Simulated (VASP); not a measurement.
# KNaTi4P6O24 (R-3) in VASP: electric field gradients with r2SCAN

Aim: the electric field gradients of KNaTi4P6O24 with r2SCAN.

Everything below comes from runs of VASP 6.6.1. Logs are shortened: lines on timing, memory, paths and dates and some standing lists are left out, and cuts for length are marked.

## (1) The cell of the first run

It takes space group R-3 (No. 148, trigonal). The conventional cell has a = 8.564 Å, b = 8.564 Å, c = 22.835 Å, α = 90.00°, β = 90.00°, γ = 120.00°. K (site symmetry -3) has 12 O at 2.69 to 3.54 Å and 2 Ti at 3.37 Å and 6 P at 3.64 Å within 3.7 Å. Na (site symmetry -3) has 12 O at 2.64 to 3.54 Å and 2 Ti at 3.36 Å and 6 P at 3.62 Å within 3.7 Å. Ti (site symmetry 3) has 6 O at 1.94 to 1.98 Å within 2.6 Å. Ti (site symmetry 3) has 6 O at 1.93 to 1.98 Å within 2.6 Å. Within 2.1 Å of P (site symmetry 1) lie 4 O at 1.54 to 1.55 Å. Within 2.1 Å of O (site symmetry 1) lie 1 P at 1.54 Å and 1 Ti at 1.93 Å. O (site symmetry 1) has 1 P at 1.55 Å and 1 Ti at 1.94 Å within 2.1 Å. Within 2.1 Å of O (site symmetry 1) lie 1 P at 1.55 Å and 1 Ti at 1.98 Å.

## (2) Electric field gradients, r2SCAN

Input file POSCAR:

```
KNaTi4P6O24
1.0
    4.2817929935      2.4720943374      7.6116874413
   -4.2817929935      2.4720943374      7.6116874413
    0.0000000000     -4.9441886748      7.6116874413
K Na Ti P O
1 1 4 6 24
Direct
    0.0000000000      0.0000000000      0.0000000000
    0.5000000000      0.5000000000      0.5000000000
    0.3528710000      0.3528710000      0.3528710000
    0.8523470000      0.8523470000      0.8523470000
    0.6471290000      0.6471290000      0.6471290000
    0.1476530000      0.1476530000      0.1476530000
    0.9659560000      0.2503000000      0.5327710000
    0.5327710000      0.9659560000      0.2503000000
    0.2503000000      0.5327710000      0.9659560000
    0.4672290000      0.0340440000      0.7497000000
    0.7497000000      0.4672290000      0.0340440000
    0.0340440000      0.7497000000      0.4672290000
    0.2367620000      0.3570110000      0.9927380000
    0.9927380000      0.2367620000      0.3570110000
    0.3570110000      0.9927380000      0.2367620000
    0.7355640000      0.4922110000      0.8587400000
    0.8587400000      0.7355640000      0.4922110000
    0.4922110000      0.8587400000      0.7355640000
    0.7632380000      0.6429890000      0.0072620000
    0.0072620000      0.7632380000      0.6429890000
    0.6429890000      0.0072620000      0.7632380000
    0.2644360000      0.5077890000      0.1412600000
    0.1412600000      0.2644360000      0.5077890000
    0.5077890000      0.1412600000      0.2644360000
    0.4283670000      0.5632890000      0.7889430000
    0.7889430000      0.4283670000      0.5632890000
    0.5632890000      0.7889430000      0.4283670000
    0.9282470000      0.2929510000      0.0647360000
    0.0647360000      0.9282470000      0.2929510000
    0.2929510000      0.0647360000      0.9282470000
    0.5716330000      0.4367110000      0.2110570000
    0.2110570000      0.5716330000      0.4367110000
    0.4367110000      0.2110570000      0.5716330000
    0.0717530000      0.7070490000      0.9352640000
    0.9352640000      0.0717530000      0.7070490000
    0.7070490000      0.9352640000      0.0717530000
```

Input file INCAR.step1:

```
SYSTEM = KNaTi4P6O24
PREC = Accurate ; ENCUT = 970
ISMEAR = -1 ; SIGMA = 0.02
LREAL = Auto ; LASPH = .True.
NELM = 120 ; NBANDS = 144
GGA = PE ; ALGO = Normal
EDIFF = 1E-5 ; LWAVE = .True.
LCHARG = .False. ; GGA_COMPAT = .False.
```

Input file INCAR.step2:

```
SYSTEM = KNaTi4P6O24
PREC = Accurate ; ENCUT = 970
EDIFF = 1E-7 ; ISMEAR = -1
SIGMA = 0.02 ; LREAL = Auto
LASPH = .True. ; NELM = 120
ALGO = Normal ; ISIF = 2
LWAVE = .False. ; LCHARG = .False.
METAGGA = R2SCAN ; LMIXTAU = .True.
LEFG = .True. ; NBANDS = 144
ISTART = 1 ; GGA_COMPAT = .False.
```

Input file KPOINTS:

```
regular mesh
0
Gamma
  3 3 3
  0 0 0
```

Potentials or basis: VASP PAW PBE potentials, release 64 (K_sv, Na_sv, Ti_sv, P, O).

The run is started by

```sh
$ cat potpaw_PBE.64/K_sv/POTCAR potpaw_PBE.64/Na_sv/POTCAR potpaw_PBE.64/Ti_sv/POTCAR potpaw_PBE.64/P/POTCAR potpaw_PBE.64/O/POTCAR > POTCAR
$ cp INCAR.step1 INCAR
$ mpirun -np 1 vasp_std > vasp.out
$ cp INCAR.step2 INCAR
$ mpirun -np 1 vasp_std > vasp.out
```

OUTCAR:

```text
SYSTEM = KNaTi4P6O24
   PREC = Accurate
   ENCUT = 970
   EDIFF = 1E-7
   ISMEAR = -1
   LREAL = Auto
   LASPH = .True.
   NELM = 120
   ISIF = 2
   METAGGA = R2SCAN
   ISTART = 1

 ion  position               nearest neighbor table
   1  0.000  0.000  0.000-  29 2.69  35 2.69  30 2.69  36 2.69  28 2.69  34 2.69
   2  0.500  0.500  0.500-
   3  0.353  0.353  0.353-  23 1.94  22 1.94  24 1.94  31 1.98  33 1.98  32 1.98
   4  0.852  0.852  0.852-  19 1.93  20 1.93  21 1.93  35 1.98  36 1.98  34 1.98
   5  0.647  0.647  0.647-  17 1.94  16 1.94  18 1.94  25 1.98  27 1.98  26 1.98
   6  0.148  0.148  0.148-  13 1.93  14 1.93  15 1.93  29 1.98  30 1.98  28 1.98
   7  0.966  0.250  0.533-  35 1.54  14 1.54  26 1.55  23 1.55
   8  0.533  0.966  0.250-  36 1.54  15 1.54  27 1.55  24 1.55
   9  0.250  0.533  0.966-  34 1.54  13 1.54  25 1.55  22 1.55
  10  0.467  0.034  0.750-  30 1.54  21 1.54  33 1.55  18 1.55
  11  0.750  0.467  0.034-  28 1.54  19 1.54  31 1.55  16 1.55
  12  0.034  0.750  0.467-  29 1.54  20 1.54  32 1.55  17 1.55
  13  0.237  0.357  0.993-   9 1.54   6 1.93
  14  0.993  0.237  0.357-   7 1.54   6 1.93
  15  0.357  0.993  0.237-   8 1.54   6 1.93
  16  0.736  0.492  0.859-  11 1.55   5 1.94
  17  0.859  0.736  0.492-  12 1.55   5 1.94
  18  0.492  0.859  0.736-  10 1.55   5 1.94
  19  0.763  0.643  0.007-  11 1.54   4 1.93
  20  0.007  0.763  0.643-  12 1.54   4 1.93
  21  0.643  0.007  0.763-  10 1.54   4 1.93
  22  0.264  0.508  0.141-   9 1.55   3 1.94
  23  0.141  0.264  0.508-   7 1.55   3 1.94
  24  0.508  0.141  0.264-   8 1.55   3 1.94
  25  0.428  0.563  0.789-   9 1.55   5 1.98
  26  0.789  0.428  0.563-   7 1.55   5 1.98
  27  0.563  0.789  0.428-   8 1.55   5 1.98
  28  0.928  0.293  0.065-  11 1.54   6 1.98   1 2.69
  29  0.065  0.928  0.293-  12 1.54   6 1.98   1 2.69
  30  0.293  0.065  0.928-  10 1.54   6 1.98   1 2.69
  31  0.572  0.437  0.211-  11 1.55   3 1.98
  32  0.211  0.572  0.437-  12 1.55   3 1.98
  33  0.437  0.211  0.572-  10 1.55   3 1.98
  34  0.072  0.707  0.935-   9 1.54   4 1.98   1 2.69
  35  0.935  0.072  0.707-   7 1.54   4 1.98   1 2.69
  36  0.707  0.935  0.072-   8 1.54   4 1.98   1 2.69

  LATTYP: Found a trigonal (rhomboedric) cell.
 ALAT       =     9.0764964252
 COS(alpha) =     0.5549130631

  Lattice vectors:

 A1 = (   4.2817929935,   2.4720943374,   7.6116874413)
 A2 = (  -4.2817929935,   2.4720943374,   7.6116874413)
 A3 = (   0.0000000000,  -4.9441886748,   7.6116874413)

Analysis of symmetry for initial positions (statically):
=====================================================================
 Subroutine PRICEL returns:
 Original cell was already a primitive cell.

 Routine SETGRP: Setting up the symmetry group for a
 trigonal (rhombohedral) supercell.

 Subroutine GETGRP returns: Found  6 space group operations
 (whereof  6 operations were pure point group operations)
 out of a pool of 12 trial point group operations.

The static configuration has the point symmetry S_6 .

Analysis of symmetry for dynamics (positions and initial velocities):
=====================================================================
 Subroutine PRICEL returns:
 Original cell was already a primitive cell.

 Routine SETGRP: Setting up the symmetry group for a
 trigonal (rhombohedral) supercell.

 Subroutine GETGRP returns: Found  6 space group operations
 (whereof  6 operations were pure point group operations)
 out of a pool of 12 trial point group operations.

The dynamic configuration has the point symmetry S_6 .

 Subroutine INISYM returns: Found  6 space group operations
 (whereof  6 operations are pure point group operations),
 and found     1 'primitive' translations

----------------------------------------------------------------------------------------

                                     Primitive cell

[... 135 lines left out ...]
   LSORBIT =      F    spin-orbit coupling
   LASPH  =      T    aspherical Exc in radial PAW
   ENCUT  =  970.0 eV  71.29 Ry    8.44 a.u.  23.05 23.05 23.05*2*pi/ulx,y,z
   NELM   =    120;   NELMIN=  2; NELMDL=  0     # of ELM steps
   EDIFF  = 0.1E-06   stopping-criterion for ELM
   LREAL  =      T    real-space projection
   EDIFFG = 0.1E-05   stopping-criterion for IOM
   NSW    =      0    number of steps for IOM
   IBRION =     -1    ionic relax: 0-MD 1-quasi-New 2-CG
   NFREE  =      0    steps in history (QN), initial steepest desc. (CG)
   ISIF   =      2    stress and relaxation
   ISYM   =      2    0-nonsym 1-usesym 2-fastsym
   POTIM  = 0.5000    time-step for ionic-motion
   TEBEG  =    0.0;   TEEND  =   0.0 temperature during run
   PSTRESS=    0.0 pullay stress
   NELECT =     240.0000    total number of electrons
   NUPDOWN=      -1.0000    fix difference up-down
   EMIN   =  10.00;   EMAX   =-10.00  energy-range for DOS
   EFERMI =   0.00;   METHOD = LEGACY
   ISMEAR =    -1;   SIGMA  =   0.02  broadening in eV -4-tet -1-fermi 0-gaus
   EFERMI_NEDOS =   21; number of points for ismear=-14 and -15
   IALGO  =     38    algorithm
   IMIX   =      4    mixing-type and parameters
     AMIX     =   0.40;   BMIX     =  1.00
     AMIX_MAG =   1.60;   BMIX_MAG =  1.00
  volume/ion in A,a.u.               =      13.43        90.62
  Fermi-wavevector in a.u.,A,eV,Ry     =   1.296296  2.449645 22.863013  1.680384
  Thomas-Fermi vector in A             =   2.427762
   LORBIT       =      0    0 simple, 1 ext, 2 COOP (PROOUT), +10 PAW based schemes
   METAGGA = R2SCAN    functional components
   LHFCALC =     F    Hartree Fock is set to
   AEXX    =    0.0000 exact exchange contribution
   IVDW    =     0    specifies the selected vdW correction
   LEPSILON=     F    determine dielectric tensor
   LRPA    =     F    only Hartree local field effects (RPA)
 non-spin polarized calculation
  energy-cutoff  :      970.00
  volume of cell :      483.42
 maximum number of plane-waves:     33208
 NGX is ok and might be reduce to    96
   NGX = 47   NGY = 47   NGZ = 47

 number of electron     240.0000005 magnetization

 Free energy of the ion-electron system (eV)
  ---------------------------------------------------
  ext. energy  EPLUGINS =         0.00000000
  ---------------------------------------------------
  free energy    TOTEN  =      -359.76193786 eV

  energy without entropy =     -359.76193786  energy(sigma->0) =     -359.76193786

 E-fermi :   1.3591     XC(G=0):  -9.7421

 val. band max:        0.7647468123   @ k =   0.0000   0.0000   0.0000
 cond. band min:       3.6843806876   @ k =   0.3333  -0.0000   0.0000
 fundamental gap:      2.9196338753
 Fermi energy:         1.3590856146

 k-point     1 :       0.0000    0.0000    0.0000
  band No.  band energies     occupation
      1     -58.7028      2.00000
      2     -58.7027      2.00000
      3     -58.6115      2.00000
      4     -58.6115      2.00000
      5     -51.1229      2.00000
      6     -33.8750      2.00000
[... 799 lines left out ...]
    131       4.2384      0.00000
    132       4.2885      0.00000
 [bands above 132 left out]

------------------------ aborting loop because EDIFF is reached ----------------------------------------

  FORCE on cell =-STRESS in cart. coord.  units (eV):
  Direction    XX          YY          ZZ          XY          YZ          ZX
  --------------------------------------------------------------------------------------
  -------------------------------------------------------------------------------------
  Total      -15.6886359    -15.6886359    -15.6859097      0.0000091      0.0000000      0.0000000
  in kB      -51.9963506    -51.9963506    -51.9873152      0.0000301      0.0000000      0.0000000
  external PRESSURE =     -51.9933388 kB  Pullay stress =       0.0000000 kB

 VOLUME and BASIS-vectors are now :
 -----------------------------------------------------------------------------
  energy-cutoff  :      970.00
  volume of cell :      483.42
      direct lattice vectors                 reciprocal lattice vectors
     4.281792993  2.472094337  7.611687441     0.116773511  0.067419218  0.043792304
    -4.281792993  2.472094337  7.611687441    -0.116773511  0.067419218  0.043792304
     0.000000000 -4.944188675  7.611687441     0.000000000 -0.134838436  0.043792304

 POSITION                                       TOTAL-FORCE (eV/Angst)
 -----------------------------------------------------------------------------------
      0.00000      0.00000      0.00000         0.000000     -0.000000      0.000000
      0.00000      0.00000     11.41753         0.000000     -0.000000      0.000000
      0.00000      0.00000      8.05783         0.000000     -0.000000      0.017568
      0.00000      0.00000     19.46340         0.000000     -0.000000     -0.004295
      0.00000      0.00000     14.77723         0.000000     -0.000000     -0.017568
      0.00000      0.00000      3.37167         0.000000     -0.000000      0.004295
[... 28 lines left out ...]
      3.69738     -1.00634     13.04693        -0.211280      0.427080      0.006626
     -0.97717      3.70519     13.04693        -0.264222     -0.396514      0.006626
 -----------------------------------------------------------------------------------
    total drift:                               -0.000000      0.000000     -0.000000

  FREE ENERGIE OF THE ION-ELECTRON SYSTEM (eV)
  ---------------------------------------------------
  free  energy   TOTEN  =      -359.7619378558 eV

  energy  without entropy=     -359.7619378558  energy(sigma->0) =     -359.76193786

 Electric field gradients (V/A^2)
---------------------------------------------------------------------
 ion       V_xx      V_yy      V_zz      V_xy      V_xz      V_yz
---------------------------------------------------------------------
   1      18.489    18.489   -36.978     0.000     0.000    -0.000
   2       5.101     5.101   -10.202    -0.000    -0.000    -0.000
   3       1.869     1.869    -3.739     0.000     0.000     0.000
   4       0.029     0.029    -0.057     0.000    -0.000     0.000
   5       1.869     1.869    -3.739    -0.000     0.000     0.000
   6       0.029     0.029    -0.057     0.000    -0.000     0.000
[... 28 lines left out ...]
  35     -29.875    64.221   -34.346   -54.471   -16.641    32.719
  36      -6.477    40.823   -34.346    67.980   -20.015   -30.771
---------------------------------------------------------------------

 Electric field gradients after diagonalization (V/A^2)
 (convention: |V_zz| > |V_xx| > |V_yy|)
----------------------------------------------------------------------
 ion       V_xx      V_yy      V_zz     asymmetry (V_yy - V_xx)/ V_zz
----------------------------------------------------------------------
   1      18.489    18.489   -36.978       0.000
   2       5.101     5.101   -10.202       0.000
   3       1.869     1.869    -3.739       0.000
   4       0.029     0.029    -0.057       0.000
   5       1.869     1.869    -3.739       0.000
   6       0.029     0.029    -0.057       0.000
[... 28 lines left out ...]
  35     -55.006   -44.216    99.222       0.109
  36     -55.006   -44.216    99.222       0.109
----------------------------------------------------------------------

           NMR quadrupolar parameters

 Cq : quadrupolar parameter    Cq=e*Q*V_zz/h
 eta: asymmetry parameters     (V_yy - V_xx)/ V_zz
 Q  : nuclear electric quadrupole moment in mb (millibarn)
----------------------------------------------------------------------
 ion       Cq(MHz)       eta       Q (mb)
----------------------------------------------------------------------
   1      -0.089       0.000       1.000
   2      -0.025       0.000       1.000
   3      -0.009       0.000       1.000
   4      -0.000       0.000       1.000
   5      -0.009       0.000       1.000
   6      -0.000       0.000       1.000
[... 28 lines left out ...]
  35       0.240       0.109       1.000
  36       0.240       0.109       1.000
----------------------------------------------------------------------
```

Wall time 2 h (1 thread of Intel Xeon 6975P-C (Granite Rapids), shared host); peak memory 2.3 GiB.

What came out:

| Property | Result |
| --- | --- |
| Free energy | -359.7619 eV |
| Pressure | -5.2 GPa |
| Largest force | 0.538 eV/Å |
| Band gap on the k mesh | 2.92 eV (least direct gap 2.98 eV) |
| Largest electric field gradient by atom | K -37.0; Na -10.2; Ti -3.7, -0.1 (each value once); P +6.3; O +96.0, +97.8, +98.0, +99.2 (each value once) V/Å² |

Forces on the atoms (eV/Å):
```
K    0.000  0.000  0.000
Na   0.000  0.000  0.000
Ti   0.000  0.000  0.018
Ti   0.000  0.000 -0.004
Ti   0.000  0.000 -0.018
Ti   0.000  0.000  0.004
P   -0.063 -0.033  0.026
P    0.060 -0.038  0.026
P    0.003  0.071  0.026
P   -0.060  0.038 -0.026
P   -0.003 -0.071 -0.026
P    0.063  0.033 -0.026
O   -0.189  0.114  0.420
O   -0.004 -0.221  0.420
O    0.193  0.107  0.420
O   -0.039 -0.327  0.425
O    0.303  0.130  0.425
O   -0.264  0.197  0.425
O    0.189 -0.114 -0.420
O    0.004  0.221 -0.420
O   -0.193 -0.107 -0.420
O    0.039  0.327 -0.425
O   -0.303 -0.130 -0.425
O    0.264 -0.197 -0.425
O   -0.227 -0.446 -0.043
O    0.500  0.026 -0.043
O   -0.273  0.420 -0.043
O   -0.476  0.031 -0.007
O    0.211 -0.427 -0.007
O    0.264  0.397 -0.007
O    0.227  0.446  0.043
O   -0.500 -0.026  0.043
O    0.273 -0.420  0.043
O    0.476 -0.031  0.007
O   -0.211  0.427  0.007
O   -0.264 -0.397  0.007
```

Electric field gradients, principal values (V/Å²):
| atom | least | middle | greatest (by size) |
| --- | --- | --- | --- |
| 1 K | 18.489 | 18.489 | -36.978 |
| 2 Na | 5.101 | 5.101 | -10.202 |
| 3 Ti | 1.869 | 1.869 | -3.739 |
| 4 Ti | 0.029 | 0.029 | -0.057 |
| 5 Ti | 1.869 | 1.869 | -3.739 |
| 6 Ti | 0.029 | 0.029 | -0.057 |
| 7 P | -1.661 | -4.664 | 6.325 |
| 8 P | -1.661 | -4.664 | 6.325 |
| 9 P | -1.661 | -4.664 | 6.325 |
| 10 P | -1.661 | -4.664 | 6.325 |
| 11 P | -1.661 | -4.664 | 6.325 |
| 12 P | -1.661 | -4.664 | 6.325 |
| 13 O | -43.519 | -52.527 | 96.045 |
| 14 O | -43.519 | -52.527 | 96.045 |
| 15 O | -43.519 | -52.527 | 96.045 |
| 16 O | -44.694 | -53.081 | 97.775 |
| 17 O | -44.694 | -53.081 | 97.775 |
| 18 O | -44.694 | -53.081 | 97.775 |
| 19 O | -43.519 | -52.527 | 96.045 |
| 20 O | -43.519 | -52.527 | 96.045 |
| 21 O | -43.519 | -52.527 | 96.045 |
| 22 O | -44.694 | -53.081 | 97.775 |
| 23 O | -44.694 | -53.081 | 97.775 |
| 24 O | -44.694 | -53.081 | 97.775 |
| 25 O | -39.019 | -59.002 | 98.021 |
| 26 O | -39.019 | -59.002 | 98.021 |
| 27 O | -39.019 | -59.002 | 98.021 |
| 28 O | -44.216 | -55.006 | 99.222 |
| 29 O | -44.216 | -55.006 | 99.222 |
| 30 O | -44.216 | -55.006 | 99.222 |
| 31 O | -39.019 | -59.002 | 98.021 |
| 32 O | -39.019 | -59.002 | 98.021 |
| 33 O | -39.019 | -59.002 | 98.021 |
| 34 O | -44.216 | -55.006 | 99.222 |
| 35 O | -44.216 | -55.006 | 99.222 |
| 36 O | -44.216 | -55.006 | 99.222 |

Caveat: the cell stands under tension; without QUAD_EFG the Cq values of the log hold for a quadrupole moment of 1 mb, not for the nuclei; the PAW data sets were made with another functional, which shifts forces and pressure a little. A k mesh can miss the band edges.
